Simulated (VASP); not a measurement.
# Sr2H3I (P-3m1) in VASP: single point with PBEsol

Aim: the single point of Sr2H3I with PBEsol.

Program: VASP 6.6.1. These are calculated values, not measurements. Logs are shortened: lines on timing, memory, paths and dates and some standing lists are left out, and cuts for length are marked.

## 1. The cell of the first run

Symmetry: P-3m1, No. 164, trigonal system. Conventional cell: a = 4.243 Å, b = 4.243 Å, c = 7.683 Å, α = 90.00°, β = 90.00°, γ = 120.00°. Within 3.3 Å of Sr (site symmetry 3m) lie 7 H at 2.47 to 2.81 Å. H (site symmetry -3m) has 6 H at 2.68 Å and 6 Sr at 2.81 Å within 3.5 Å. H (site symmetry 3m) has 4 Sr at 2.47 Å and 6 H at 2.68 to 3.29 Å within 3.3 Å. I (site symmetry -3m) has 6 Sr at 3.48 Å and 8 H at 3.68 to 3.84 Å and 6 I at 4.24 Å within 4.6 Å.

## 2. Single point, PBEsol

INCAR

```
  PREC = Accurate
  ENCUT = 500
  EDIFF = 1E-6
  ISMEAR = 0
  SIGMA = 0.1
  LREAL = Auto
  LASPH = T
  NELM = 120
  ALGO = Normal
  ISIF = 2
  LWAVE = F
  LCHARG = F
  GGA = PS
  NBANDS = 60
  ISYM = -1
  GGA_COMPAT = F
```

KPOINTS

```
explicit points
4
Reciprocal
  0.25000000   0.25000000   0.25000000 2
  0.25000000   0.25000000   0.75000000 2
  0.25000000   0.75000000   0.25000000 2
  0.25000000   0.75000000   0.75000000 2
```

POSCAR

```
Sr2H3I
1.0
    6.3640931506     -3.6743108937      0.0000000000
    0.0000000001      7.3486217874      0.0000000000
    0.0000000000      0.0000000000      7.6827474300
Sr H I
6 9 3
Direct
    0.3333333333      0.3333333333      0.6786552900
    0.0000000000      0.6666666667      0.6786552900
    0.6666666667      1.0000000000      0.6786552900
    0.0000000000      0.3333333333      0.3213447100
    0.6666666667      0.6666666667      0.3213447100
    0.3333333333      1.0000000000      0.3213447100
    0.0000000000      0.0000000000      0.5000000000
    0.6666666667      0.3333333333      0.5000000000
    0.3333333333      0.6666666667      0.5000000000
    0.3333333333      0.3333333333      0.3572515000
    0.0000000000      0.6666666667      0.3572515000
    0.6666666667      1.0000000000      0.3572515000
    0.0000000000      0.3333333333      0.6427485000
    0.6666666667      0.6666666667      0.6427485000
    0.3333333333      1.0000000000      0.6427485000
    0.0000000000      0.0000000000      0.0000000000
    0.6666666667      0.3333333333      0.0000000000
    0.3333333333      0.6666666667      0.0000000000
```

Potentials or basis: VASP PAW PBE potentials, release 64 (Sr_sv, H, I).

Started as:

```console
$ cat potpaw_PBE.64/Sr_sv/POTCAR potpaw_PBE.64/H/POTCAR potpaw_PBE.64/I/POTCAR > POTCAR
$ mpirun -np 1 vasp_std > vasp.out
```

OUTCAR:

```text
PREC = Accurate
   ENCUT = 500
   EDIFF = 1E-6
   ISMEAR = 0
   LREAL = Auto
   LASPH = T
   NELM = 120
   ISIF = 2
   GGA = PS
   ISYM = -1

 ion  position               nearest neighbor table
   1  0.333  0.333  0.679-  13 2.47  15 2.47  14 2.47  10 2.47   7 2.81   8 2.81   9 2.81  16 3.48
                            17 3.48  18 3.48   4 3.68   6 3.68   5 3.68   3 4.24   2 4.24   3 4.24
   2  0.000  0.667  0.679-  14 2.47  15 2.47  13 2.47  11 2.47   9 2.81   7 2.81   8 2.81  18 3.48
                            16 3.48  17 3.48   5 3.68   6 3.68   4 3.68   3 4.24   1 4.24   1 4.24
   3  0.667  0.000  0.679-  14 2.47  13 2.47  15 2.47  12 2.47   7 2.81   8 2.81   9 2.81  16 3.48
                            17 3.48  18 3.48   5 3.68   4 3.68   6 3.68   2 4.24   1 4.24   1 4.24
   4  0.000  0.333  0.321-  10 2.47  12 2.47  11 2.47  13 2.47   8 2.81   7 2.81   9 2.81  17 3.48
                            16 3.48  18 3.48   1 3.68   3 3.68   2 3.68   6 4.24   5 4.24   5 4.24
   5  0.667  0.667  0.321-  11 2.47  12 2.47  10 2.47  14 2.47   7 2.81   9 2.81   8 2.81  16 3.48
                            18 3.48  17 3.48   2 3.68   3 3.68   1 3.68   6 4.24   4 4.24   4 4.24
   6  0.333  0.000  0.321-  10 2.47  11 2.47  12 2.47  15 2.47   7 2.81   9 2.81   8 2.81  16 3.48
                            18 3.48  17 3.48   1 3.68   2 3.68   3 3.68   4 4.24   5 4.24   5 4.24
   7  0.000  0.000  0.500-   3 2.81   6 2.81   4 2.81   2 2.81   5 2.81   1 2.81
   8  0.667  0.333  0.500-   4 2.81   3 2.81   2 2.81   6 2.81   1 2.81   5 2.81
   9  0.333  0.667  0.500-   2 2.81   6 2.81   4 2.81   3 2.81   5 2.81   1 2.81
  10  0.333  0.333  0.357-   4 2.47   6 2.47   5 2.47   1 2.47
  11  0.000  0.667  0.357-   5 2.47   6 2.47   4 2.47   2 2.47
  12  0.667  0.000  0.357-   5 2.47   4 2.47   6 2.47   3 2.47
  13  0.000  0.333  0.643-   1 2.47   3 2.47   2 2.47   4 2.47
  14  0.667  0.667  0.643-   2 2.47   3 2.47   1 2.47   5 2.47
  15  0.333  0.000  0.643-   1 2.47   2 2.47   3 2.47   6 2.47
  16  0.000  0.000  0.000-   3 3.48   6 3.48   4 3.48   2 3.48   5 3.48   1 3.48
  17  0.667  0.333  0.000-   4 3.48   3 3.48   2 3.48   6 3.48   1 3.48   5 3.48
  18  0.333  0.667  0.000-   2 3.48   6 3.48   4 3.48   3 3.48   5 3.48   1 3.48

IMPORTANT INFORMATION: All symmetrisations will be switched off!
NOSYMM: (Re-)initialisation of all symmetry stuff for point group C_1.

----------------------------------------------------------------------------------------

                                     Primitive cell

  volume of cell :     359.3015

  direct lattice vectors                    reciprocal lattice vectors
     6.364093151 -3.674310894  0.000000000     0.157131578 -0.000000000  0.000000000
     0.000000000  7.348621787  0.000000000     0.078565789  0.136079938  0.000000000
     0.000000000  0.000000000  7.682747430     0.000000000  0.000000000  0.130161769

  length of vectors
     7.348621787  7.348621787  7.682747430     0.157131578  0.157131578  0.130161769

  position of ions in fractional coordinates (direct lattice)
     0.333333333  0.333333333  0.678655290
[... 87 lines left out ...]
   EFERMI_NEDOS =   21; number of points for ismear=-14 and -15
   IALGO  =     38    algorithm
   IMIX   =      4    mixing-type and parameters
     AMIX     =   0.40;   BMIX     =  1.00
     AMIX_MAG =   1.60;   BMIX_MAG =  1.00
  volume/ion in A,a.u.               =      19.96       134.70
  Fermi-wavevector in a.u.,A,eV,Ry     =   1.031975  1.950151 14.489840  1.064973
  Thomas-Fermi vector in A             =   2.166150
   LORBIT       =      0    0 simple, 1 ext, 2 COOP (PROOUT), +10 PAW based schemes
   GGA     = PS    functional components
   LHFCALC =     F    Hartree Fock is set to
   AEXX    =    0.0000 exact exchange contribution
   IVDW    =     0    specifies the selected vdW correction
   LEPSILON=     F    determine dielectric tensor
   LRPA    =     F    only Hartree local field effects (RPA)
 non-spin polarized calculation
 Gauss-broadening in eV      SIGMA  =   0.10
  energy-cutoff  :      500.00
  volume of cell :      359.30
 maximum number of plane-waves:      9128
 NGX is ok and might be reduce to    54
   NGX = 27   NGY = 27   NGZ = 29

 number of electron      89.9999987 magnetization

 Free energy of the ion-electron system (eV)
  ---------------------------------------------------
  ext. energy  EPLUGINS =         0.00000000
  ---------------------------------------------------
  free energy    TOTEN  =       -61.89635908 eV

  energy without entropy =      -61.89635908  energy(sigma->0) =      -61.89635908

 E-fermi :   2.9119     XC(G=0):  -8.9048

 val. band max:        2.3811388927   @ k =   0.2500   0.7500   0.7500
 cond. band min:       5.3089651842   @ k =   0.2500   0.7500   0.7500
 fundamental gap:      2.9278262915
 Fermi energy:         2.9119007932

 k-point     1 :       0.2500    0.2500    0.2500
  band No.  band energies     occupation
      1     -32.0701      2.00000
      2     -32.0585      2.00000
      3     -32.0585      2.00000
      4     -32.0349      2.00000
      5     -32.0349      2.00000
      6     -32.0326      2.00000
[... 229 lines left out ...]
     56       6.4547      0.00000
     57       6.8938      0.00000
 [bands above 57 left out]

------------------------ aborting loop because EDIFF is reached ----------------------------------------

  FORCE on cell =-STRESS in cart. coord.  units (eV):
  Direction    XX          YY          ZZ          XY          YZ          ZX
  --------------------------------------------------------------------------------------
  -------------------------------------------------------------------------------------
  Total       -3.7224887     -3.7900340     -3.9552447      0.0584686     -0.0276287     -0.0478713
  in kB      -16.5991171    -16.9003115    -17.6370099      0.2607199     -0.1232003     -0.2134652
  external PRESSURE =     -17.0454795 kB  Pullay stress =       0.0000000 kB

 VOLUME and BASIS-vectors are now :
 -----------------------------------------------------------------------------
  energy-cutoff  :      500.00
  volume of cell :      359.30
      direct lattice vectors                 reciprocal lattice vectors
     6.364093151 -3.674310894  0.000000000     0.157131578 -0.000000000  0.000000000
     0.000000000  7.348621787  0.000000000     0.078565789  0.136079938  0.000000000
     0.000000000  0.000000000  7.682747430     0.000000000  0.000000000  0.130161769

 POSITION                                       TOTAL-FORCE (eV/Angst)
 -----------------------------------------------------------------------------------
      2.12136      1.22477      5.21394        -0.000925     -0.000531      0.005517
      0.00000      4.89908      5.21394        -0.000922     -0.000531      0.005513
      4.24273     -2.44954      5.21394        -0.000924     -0.000529      0.005509
      0.00000      2.44954      2.46881         0.000922      0.000528     -0.005517
      4.24273      2.44954      2.46881         0.000928      0.000529     -0.005511
      2.12136     -1.22477      2.46881         0.000922      0.000537     -0.005510
[... 10 lines left out ...]
      4.24273     -0.00000      0.00000         0.000003      0.000003      0.000000
      2.12136      3.67431      0.00000        -0.000003     -0.000004     -0.000001
 -----------------------------------------------------------------------------------
    total drift:                                0.000000      0.000009      0.000001

  FREE ENERGIE OF THE ION-ELECTRON SYSTEM (eV)
  ---------------------------------------------------
  free  energy   TOTEN  =       -61.8963590772 eV

  energy  without entropy=      -61.8963590772  energy(sigma->0) =      -61.89635908
```

stdout:

```text
POSCAR found type information on POSCAR SrH I
 POSCAR found :  3 types and      18 ions
 scaLAPACK will be used
 -----------------------------------------------------------------------------
|                                                                             |
|                                                                             |
|     You enforced a specific xc type in the INCAR file but a different       |
|     I HOPE YOU KNOW WHAT YOU ARE DOING!                                     |
|                                                                             |
 -----------------------------------------------------------------------------

 LDA part: xc-table for (Slater+PW92), standard interpolation
 POSCAR, INCAR and KPOINTS ok, starting setup
 FFT: planning ... GRIDC
 FFT: planning ... GRID_SOFT
 FFT: planning ... GRID
 WAVECAR not read
 entering main loop
```

Wall time 2.2 min (1 thread of AMD EPYC 7R13 (Zen 3), shared host); peak memory 0.38 GiB.

Results:

- Free energy: -61.8964 eV
- Pressure: -1.7 GPa
- Largest force: 0.023 eV/Å
- Band gap on the k mesh: 2.93 eV

Forces in eV/Å, atoms in the order of the input:
```
Sr  -0.001 -0.001  0.006
Sr  -0.001 -0.001  0.006
Sr  -0.001 -0.001  0.006
Sr   0.001  0.001 -0.006
Sr   0.001  0.001 -0.006
Sr   0.001  0.001 -0.006
H    0.000  0.000  0.000
H    0.000  0.000  0.000
H    0.000  0.000  0.000
H    0.006  0.003  0.023
H    0.006  0.003  0.023
H    0.006  0.003  0.023
H   -0.006 -0.003 -0.023
H   -0.006 -0.003 -0.023
H   -0.006 -0.003 -0.023
I    0.000  0.000  0.000
I    0.000  0.000  0.000
I    0.000  0.000  0.000
```

Stress tensor (GPa, compression positive):
```
-1.66  0.03 -0.02
 0.03 -1.69 -0.01
-0.02 -0.01 -1.76
```

Caveat: the PAW data sets were made with another functional, which shifts forces and pressure a little; spin-orbit coupling is left out, which moves the levels of the heavy elements; a shifted mesh leaves out Γ, where band edges can lie. A k mesh can miss the band edges.
